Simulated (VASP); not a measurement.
# YHg2 (P6/mmm) in VASP: further runs

YHg2 is run at these levels: PBEsol; tasks: electric field gradients.

Program: VASP 6.6.1. These are calculated values, not measurements. Logs are shortened: lines on timing, memory, paths and dates and some standing lists are left out, and cuts for length are marked.

## (1) The cell of the first run

Symmetry: P6/mmm, No. 191, hexagonal system. The conventional cell has a = 4.739 Å, b = 4.739 Å, c = 3.512 Å, α = 90.00°, β = 90.00°, γ = 120.00°. Within 4.3 Å of Y (site symmetry 6/mmm) lie 12 Hg at 3.25 Å and 2 Y at 3.51 Å. Hg (site symmetry -6m2) has 5 Hg at 2.74 to 3.51 Å and 6 Y at 3.25 Å within 3.6 Å.

## (2) Electric field gradients, PBEsol (22.77 Å³/atom)

Contents of INCAR:

```
PREC = Accurate ; ENCUT = 520
EDIFF = 1E-8 ; ISMEAR = -1
SIGMA = 0.03 ; LREAL = False
LASPH = True ; NELM = 60
ALGO = Normal ; ISIF = 2
LWAVE = False ; LCHARG = False
GGA = PS ; LEFG = True
NBANDS = 24
```

Contents of KPOINTS:

```
Automatic mesh
0
Gamma
  10 10 12
```

Contents of POSCAR:

```
YHg2
1.0
    4.7389801046      0.0000000000      0.0000000000
   -2.3694900523      4.1040771586      0.0000000000
    0.0000000000      0.0000000000      3.5122677413
Y Hg
1 2
Direct
    0.0000000000      0.0000000000      0.0000000000
    0.3333333333      0.6666666667      0.5000000000
    0.6666666667      0.3333333333      0.5000000000
```

Potentials or basis: VASP PAW PBE potentials, release 64 (Y_sv, Hg).

The run is started by

```bash
$ cat potpaw_PBE.64/Y_sv/POTCAR potpaw_PBE.64/Hg/POTCAR > POTCAR
$ mpirun -np 1 vasp_std > vasp.out
```

OUTCAR:

```text
PREC = Accurate
   ENCUT = 520
   EDIFF = 1E-8
   ISMEAR = -1
   LREAL = False
   LASPH = True
   NELM = 60
   ISIF = 2
   GGA = PS

 ion  position               nearest neighbor table
   1  0.000  0.000  0.000-   2 3.25   3 3.25   2 3.25   3 3.25   2 3.25   2 3.25   3 3.25   3 3.25
                             3 3.25   3 3.25   2 3.25   2 3.25
   2  0.333  0.667  0.500-   3 2.74   3 2.74   3 2.74   1 3.25   1 3.25   1 3.25   1 3.25   1 3.25
                             1 3.25
   3  0.667  0.333  0.500-   2 2.74   2 2.74   2 2.74   1 3.25   1 3.25   1 3.25   1 3.25   1 3.25
                             1 3.25

  LATTYP: Found a hexagonal cell.
 ALAT       =     4.7389801046
 C/A-ratio  =     0.7411442259

  Lattice vectors:

 A1 = (   4.7389801046,   0.0000000000,   0.0000000000)
 A2 = (  -2.3694900523,   4.1040771586,   0.0000000000)
 A3 = (   0.0000000000,   0.0000000000,   3.5122677413)

Analysis of symmetry for initial positions (statically):
=====================================================================
 Subroutine PRICEL returns:
 Original cell was already a primitive cell.

 Routine SETGRP: Setting up the symmetry group for a
 hexagonal supercell.

 Subroutine GETGRP returns: Found 24 space group operations
 (whereof 24 operations were pure point group operations)
 out of a pool of 24 trial point group operations.

The static configuration has the point symmetry D_6h.

Analysis of symmetry for dynamics (positions and initial velocities):
=====================================================================
 Subroutine PRICEL returns:
 Original cell was already a primitive cell.

 Routine SETGRP: Setting up the symmetry group for a
 hexagonal supercell.

 Subroutine GETGRP returns: Found 24 space group operations
 (whereof 24 operations were pure point group operations)
 out of a pool of 24 trial point group operations.

The dynamic configuration has the point symmetry D_6h.

 Subroutine INISYM returns: Found 24 space group operations
 (whereof 24 operations are pure point group operations),
 and found     1 'primitive' translations

----------------------------------------------------------------------------------------

                                     Primitive cell

  volume of cell :      68.3106

  direct lattice vectors                    reciprocal lattice vectors
     4.738980105  0.000000000  0.000000000     0.211015868  0.121830068  0.000000000
    -2.369490052  4.104077159  0.000000000     0.000000000  0.243660136  0.000000000
     0.000000000  0.000000000  3.512267741     0.000000000  0.000000000  0.284716335

  length of vectors
     4.738980105  4.738980105  3.512267741     0.243660136  0.243660136  0.284716335

  position of ions in fractional coordinates (direct lattice)
     0.000000000  0.000000000  0.000000000
     0.333333333  0.666666667  0.500000000
     0.666666667  0.333333333  0.500000000

  ion indices of the primitive-cell ions
   primitive index   ion index
                 1           1
                 2           2
                 3           3

----------------------------------------------------------------------------------------

 KPOINTS: Automatic mesh

Automatic generation of k-mesh.
 Grid dimensions read from file:
 generate k-points for:   10   10   12

 Generating k-lattice:

  Cartesian coordinates                     Fractional coordinates (reciprocal lattice)
     0.021101587  0.012183007  0.000000000     0.100000000  0.000000000  0.000000000
     0.000000000  0.024366014  0.000000000     0.000000000  0.100000000  0.000000000
     0.000000000  0.000000000  0.023726361     0.000000000  0.000000000  0.083333333

  Length of vectors
     0.024366014  0.024366014  0.023726361

  Shift w.r.t. Gamma in fractional coordinates (k-lattice)
     0.000000000  0.000000000  0.000000000

 Subroutine IBZKPT returns following result:
 ===========================================

 Found     98 irreducible k-points:

 Following reciprocal coordinates:
            Coordinates               Weight
  0.000000  0.000000  0.000000      1.000000
  0.100000  0.000000  0.000000      6.000000
  0.200000  0.000000  0.000000      6.000000
  0.300000 -0.000000  0.000000      6.000000
  0.400000 -0.000000  0.000000      6.000000
  0.500000 -0.000000  0.000000      3.000000
[... 16 lines left out ...]
  0.300000  0.100000  0.083333     24.000000
  0.400000  0.100000  0.083333     24.000000
 [... further k-points ...]
   k-points           NKPTS =     98   k-points in BZ     NKDIM =     98   number of bands    NBANDS=     24
   number of dos      NEDOS =    301   number of ions     NIONS =      3
   total plane-waves  NPLWV =  36288
   dimension x,y,z NGX =    36 NGY =   36 NGZ =   28
   dimension x,y,z NGXF=    72 NGYF=   72 NGZF=   56
   ions per type =               1   2
   NGX,Y,Z   is equivalent  to a cutoff of  12.63, 12.63, 13.25 a.u.
   NGXF,Y,Z  is equivalent  to a cutoff of  25.26, 25.26, 26.51 a.u.
 SYSTEM =  unknown system
   PREC   = accura    normal or accurate (medium, high low for compatibility)
   ISTART =      0    job   : 0-new  1-cont  2-samecut
   ICHARG =      2    charge: 1-file 2-atom 10-const
   ISPIN  =      1    spin polarized calculation?
   LNONCOLLINEAR =      F non collinear calculations
   LSORBIT =      F    spin-orbit coupling
   LASPH  =      T    aspherical Exc in radial PAW
   ENCUT  =  520.0 eV  38.22 Ry    6.18 a.u.   8.81  8.81  6.53*2*pi/ulx,y,z
   NELM   =     60;   NELMIN=  2; NELMDL= -5     # of ELM steps
   EDIFF  = 0.1E-07   stopping-criterion for ELM
   LREAL  =      F    real-space projection
   EDIFFG = 0.1E-06   stopping-criterion for IOM
   NSW    =      0    number of steps for IOM
   IBRION =     -1    ionic relax: 0-MD 1-quasi-New 2-CG
   NFREE  =      0    steps in history (QN), initial steepest desc. (CG)
   ISIF   =      2    stress and relaxation
   ISYM   =      2    0-nonsym 1-usesym 2-fastsym
   POTIM  = 0.5000    time-step for ionic-motion
   TEBEG  =    0.0;   TEEND  =   0.0 temperature during run
   PSTRESS=    0.0 pullay stress
   NELECT =      35.0000    total number of electrons
   NUPDOWN=      -1.0000    fix difference up-down
   EMIN   =  10.00;   EMAX   =-10.00  energy-range for DOS
   EFERMI =   0.00;   METHOD = LEGACY
   ISMEAR =    -1;   SIGMA  =   0.03  broadening in eV -4-tet -1-fermi 0-gaus
   EFERMI_NEDOS =   21; number of points for ismear=-14 and -15
   IALGO  =     38    algorithm
   IMIX   =      4    mixing-type and parameters
     AMIX     =   0.40;   BMIX     =  1.00
     AMIX_MAG =   1.60;   BMIX_MAG =  1.00
  volume/ion in A,a.u.               =      22.77       153.66
  Fermi-wavevector in a.u.,A,eV,Ry     =   1.309991  2.475523 23.348622  1.716075
  Thomas-Fermi vector in A             =   2.440552
   LORBIT       =      0    0 simple, 1 ext, 2 COOP (PROOUT), +10 PAW based schemes
   GGA     = PS    functional components
   LHFCALC =     F    Hartree Fock is set to
   AEXX    =    0.0000 exact exchange contribution
   IVDW    =     0    specifies the selected vdW correction
   LEPSILON=     F    determine dielectric tensor
   LRPA    =     F    only Hartree local field effects (RPA)
 non-spin polarized calculation
  energy-cutoff  :      520.00
  volume of cell :       68.31
 maximum number of plane-waves:      1863
 NGX is ok and might be reduce to    36
   NGX = 17   NGY = 17   NGZ = 13

 number of electron      35.0000005 magnetization

 Free energy of the ion-electron system (eV)
  ---------------------------------------------------
  ext. energy  EPLUGINS =         0.00000000
  ---------------------------------------------------
  free energy    TOTEN  =        -9.53290352 eV

  energy without entropy =       -9.52732118  energy(sigma->0) =       -9.53011235

 E-fermi :   4.1280     XC(G=0): -11.1959

 val. band max:        4.1255925085   @ k =   0.4000   0.1000   0.3333
 cond. band min:       4.1435245038   @ k =   0.3000   0.3000   0.3333
 fundamental gap:      0.0179319953
 Fermi energy:         4.1280201190

 k-point     1 :       0.0000    0.0000    0.0000
  band No.  band energies     occupation
      1     -38.9796      2.00000
      2     -18.9953      2.00000
      3     -18.9953      2.00000
      4     -18.8136      2.00000
      5      -5.3302      2.00000
      6      -4.0899      2.00000
[... 637 lines left out ...]
     23       9.4713      0.00000
     24      11.9976      0.00000

 [... further k-points ...]

------------------------ aborting loop because EDIFF is reached ----------------------------------------

  FORCE on cell =-STRESS in cart. coord.  units (eV):
  Direction    XX          YY          ZZ          XY          YZ          ZX
  --------------------------------------------------------------------------------------
  -------------------------------------------------------------------------------------
  Total        1.7641486      1.7641486     -0.1786793      0.0000000     -0.0000000      0.0000000
  in kB       41.3768786     41.3768786     -4.1907993      0.0000000     -0.0000000      0.0000000
  external PRESSURE =      26.1876526 kB  Pullay stress =       0.0000000 kB

 VOLUME and BASIS-vectors are now :
 -----------------------------------------------------------------------------
  energy-cutoff  :      520.00
  volume of cell :       68.31
      direct lattice vectors                 reciprocal lattice vectors
     4.738980105  0.000000000  0.000000000     0.211015868  0.121830068  0.000000000
    -2.369490052  4.104077159  0.000000000     0.000000000  0.243660136  0.000000000
     0.000000000  0.000000000  3.512267741     0.000000000  0.000000000  0.284716335

 POSITION                                       TOTAL-FORCE (eV/Angst)
 -----------------------------------------------------------------------------------
      0.00000      0.00000      0.00000        -0.000000      0.000000      0.000000
     -0.00000      2.73605      1.75613         0.000000      0.000000     -0.000000
      2.36949      1.36803      1.75613        -0.000000     -0.000000      0.000000
 -----------------------------------------------------------------------------------
    total drift:                                0.000000     -0.000000     -0.000000

  FREE ENERGIE OF THE ION-ELECTRON SYSTEM (eV)
  ---------------------------------------------------
  free  energy   TOTEN  =        -9.5329035180 eV

  energy  without entropy=       -9.5273211797  energy(sigma->0) =       -9.53011235

 Electric field gradients (V/A^2)
---------------------------------------------------------------------
 ion       V_xx      V_yy      V_zz      V_xy      V_xz      V_yz
---------------------------------------------------------------------
   1       7.126     7.127   -14.253     0.000    -0.000     0.000
   2    -186.336  -186.337   372.673    -0.001     0.000     0.000
   3    -186.336  -186.337   372.673    -0.001     0.000    -0.000
---------------------------------------------------------------------

 Electric field gradients after diagonalization (V/A^2)
 (convention: |V_zz| > |V_xx| > |V_yy|)
----------------------------------------------------------------------
 ion       V_xx      V_yy      V_zz     asymmetry (V_yy - V_xx)/ V_zz
----------------------------------------------------------------------
   1       7.127     7.126   -14.253       0.000
   2    -186.337  -186.335   372.673       0.000
   3    -186.337  -186.335   372.673       0.000
----------------------------------------------------------------------

           NMR quadrupolar parameters

 Cq : quadrupolar parameter    Cq=e*Q*V_zz/h
 eta: asymmetry parameters     (V_yy - V_xx)/ V_zz
 Q  : nuclear electric quadrupole moment in mb (millibarn)
----------------------------------------------------------------------
 ion       Cq(MHz)       eta       Q (mb)
----------------------------------------------------------------------
   1      -0.034       0.000       1.000
   2       0.901       0.000       1.000
   3       0.901       0.000       1.000
----------------------------------------------------------------------
```

Wall time 97 s (1 thread of Intel Xeon Platinum 8488C (Sapphire Rapids), shared host); peak memory 0.31 GiB.

What came out:

```
Free energy                             : -9.5329 eV
Pressure                                : 2.6 GPa
Band gap on the k mesh                  : zero (an odd number of electrons rules out a gap without spin polarisation)
Largest electric field gradient by atom : Y -14.3; Hg +372.7 V/Å²
```

Stress tensor (GPa, compression positive):
```
 4.14  0.00  0.00
 0.00  4.14  0.00
 0.00  0.00 -0.42
```

Electric field gradients, principal values (V/Å²):
```tsv
atom	least	middle	greatest (by size)
1 Y	7.126	7.127	-14.253
2 Hg	-186.335	-186.337	372.673
3 Hg	-186.335	-186.337	372.673
```

Caveat: without QUAD_EFG the Cq values of the log hold for a quadrupole moment of 1 mb, not for the nuclei; the PAW data sets were made with another functional, which shifts forces and pressure a little; spin-orbit coupling is left out, which moves the levels of the heavy elements.

## (3) Electric field gradients, PBEsol (23.47 Å³/atom)

This run uses another cell than the first one, of 23.47 Å³/atom.

Contents of INCAR:

```
  PREC = Accurate
  ENCUT = 520
  EDIFF = 1E-8
  ISMEAR = -1
  SIGMA = 0.03
  LREAL = False
  LASPH = True
  NELM = 80
  ALGO = Normal
  ISIF = 2
  LWAVE = False
  LCHARG = False
  GGA = PS
  LEFG = True
  NBANDS = 24
```

Contents of KPOINTS:

```
regular mesh
0
Gamma
  10 10 12
```

Contents of POSCAR:

```
YHg2
1.0
    4.7868518306      0.0000000000      0.0000000000
   -2.3934259153      4.1455352894      0.0000000000
    0.0000000000      0.0000000000      3.5477475946
Y Hg
1 2
Direct
    0.0000000000      0.0000000000      0.0000000000
    0.3333333333      0.6666666667      0.5000000000
    0.6666666667      0.3333333333      0.5000000000
```

Potentials or basis: VASP PAW PBE potentials, release 64 (Y_sv, Hg).

The run is started by

```bash
$ cat potpaw_PBE.64/Y_sv/POTCAR potpaw_PBE.64/Hg/POTCAR > POTCAR
$ mpirun -np 1 vasp_std > vasp.out
```

OUTCAR:

```text
PREC = Accurate
   ENCUT = 520
   EDIFF = 1E-8
   ISMEAR = -1
   LREAL = False
   LASPH = True
   NELM = 80
   ISIF = 2
   GGA = PS

 ion  position               nearest neighbor table
   1  0.000  0.000  0.000-   2 3.28   3 3.28   2 3.28   3 3.28   2 3.28   2 3.28   3 3.28   3 3.28
                             3 3.28   3 3.28   2 3.28   2 3.28
   2  0.333  0.667  0.500-   3 2.76   3 2.76   3 2.76   1 3.28   1 3.28   1 3.28   1 3.28   1 3.28
                             1 3.28
   3  0.667  0.333  0.500-   2 2.76   2 2.76   2 2.76   1 3.28   1 3.28   1 3.28   1 3.28   1 3.28
                             1 3.28

  LATTYP: Found a hexagonal cell.
 ALAT       =     4.7868518306
 C/A-ratio  =     0.7411442259

  Lattice vectors:

 A1 = (   4.7868518306,   0.0000000000,   0.0000000000)
 A2 = (  -2.3934259153,   4.1455352894,   0.0000000000)
 A3 = (   0.0000000000,   0.0000000000,   3.5477475946)

Analysis of symmetry for initial positions (statically):
=====================================================================
 Subroutine PRICEL returns:
 Original cell was already a primitive cell.

 Routine SETGRP: Setting up the symmetry group for a
 hexagonal supercell.

 Subroutine GETGRP returns: Found 24 space group operations
 (whereof 24 operations were pure point group operations)
 out of a pool of 24 trial point group operations.

The static configuration has the point symmetry D_6h.

Analysis of symmetry for dynamics (positions and initial velocities):
=====================================================================
 Subroutine PRICEL returns:
 Original cell was already a primitive cell.

[... 809 lines left out ...]
     23       9.0202      0.00000
     24      11.5499      0.00000

 [... further k-points ...]

------------------------ aborting loop because EDIFF is reached ----------------------------------------

  FORCE on cell =-STRESS in cart. coord.  units (eV):
  Direction    XX          YY          ZZ          XY          YZ          ZX
  --------------------------------------------------------------------------------------
  -------------------------------------------------------------------------------------
  Total        0.4476359      0.4476359     -0.9605065      0.0000000      0.0000000     -0.0000000
  in kB       10.1871385     10.1871385    -21.8588644      0.0000000      0.0000000     -0.0000000
  external PRESSURE =      -0.4948625 kB  Pullay stress =       0.0000000 kB

 VOLUME and BASIS-vectors are now :
 -----------------------------------------------------------------------------
  energy-cutoff  :      520.00
  volume of cell :       70.40
      direct lattice vectors                 reciprocal lattice vectors
     4.786851831  0.000000000  0.000000000     0.208905568  0.120611686  0.000000000
    -2.393425915  4.145535289  0.000000000     0.000000000  0.241223372  0.000000000
     0.000000000  0.000000000  3.547747595     0.000000000  0.000000000  0.281868981

 POSITION                                       TOTAL-FORCE (eV/Angst)
 -----------------------------------------------------------------------------------
      0.00000      0.00000      0.00000        -0.000000      0.000000     -0.000000
     -0.00000      2.76369      1.77387         0.000000      0.000000      0.000000
      2.39343      1.38185      1.77387        -0.000000      0.000000     -0.000000
 -----------------------------------------------------------------------------------
    total drift:                                0.000000     -0.000000     -0.000000

  FREE ENERGIE OF THE ION-ELECTRON SYSTEM (eV)
  ---------------------------------------------------
  free  energy   TOTEN  =        -9.5500726932 eV

  energy  without entropy=       -9.5444668742  energy(sigma->0) =       -9.54726978

 Electric field gradients (V/A^2)
---------------------------------------------------------------------
 ion       V_xx      V_yy      V_zz      V_xy      V_xz      V_yz
---------------------------------------------------------------------
   1       7.775     7.775   -15.549     0.000    -0.000    -0.000
   2    -176.321  -176.322   352.643    -0.001     0.000    -0.000
   3    -176.321  -176.322   352.643    -0.001     0.000     0.000
---------------------------------------------------------------------

 Electric field gradients after diagonalization (V/A^2)
 (convention: |V_zz| > |V_xx| > |V_yy|)
----------------------------------------------------------------------
 ion       V_xx      V_yy      V_zz     asymmetry (V_yy - V_xx)/ V_zz
----------------------------------------------------------------------
   1       7.775     7.774   -15.549       0.000
   2    -176.323  -176.321   352.643       0.000
   3    -176.323  -176.321   352.643       0.000
----------------------------------------------------------------------

           NMR quadrupolar parameters

 Cq : quadrupolar parameter    Cq=e*Q*V_zz/h
 eta: asymmetry parameters     (V_yy - V_xx)/ V_zz
 Q  : nuclear electric quadrupole moment in mb (millibarn)
----------------------------------------------------------------------
 ion       Cq(MHz)       eta       Q (mb)
----------------------------------------------------------------------
   1      -0.038       0.000       1.000
   2       0.853       0.000       1.000
   3       0.853       0.000       1.000
----------------------------------------------------------------------
```

Run time: 95 s. Hardware: 1 thread of Intel Xeon Platinum 8488C (Sapphire Rapids), shared host; peak memory 0.31 GiB.

Results:

```yaml
Free_energy: -9.5501 eV
Pressure: 0.0 GPa
Band_gap_on_the_k_mesh: zero (an odd number of electrons rules out a gap without spin polarisation)
Largest_electric_field_gradient_by_atom: Y -15.5; Hg +352.6 V/Å²
```

Electric field gradients, principal values (V/Å²):
```csv
atom,least,middle,greatest (by size)
1 Y,7.774,7.775,-15.549
2 Hg,-176.321,-176.323,352.643
3 Hg,-176.321,-176.323,352.643
```

Caveat: without QUAD_EFG the Cq values of the log hold for a quadrupole moment of 1 mb, not for the nuclei; the PAW data sets were made with another functional, which shifts forces and pressure a little; spin-orbit coupling is left out, which moves the levels of the heavy elements.

(Continued in part 2 of 2.)
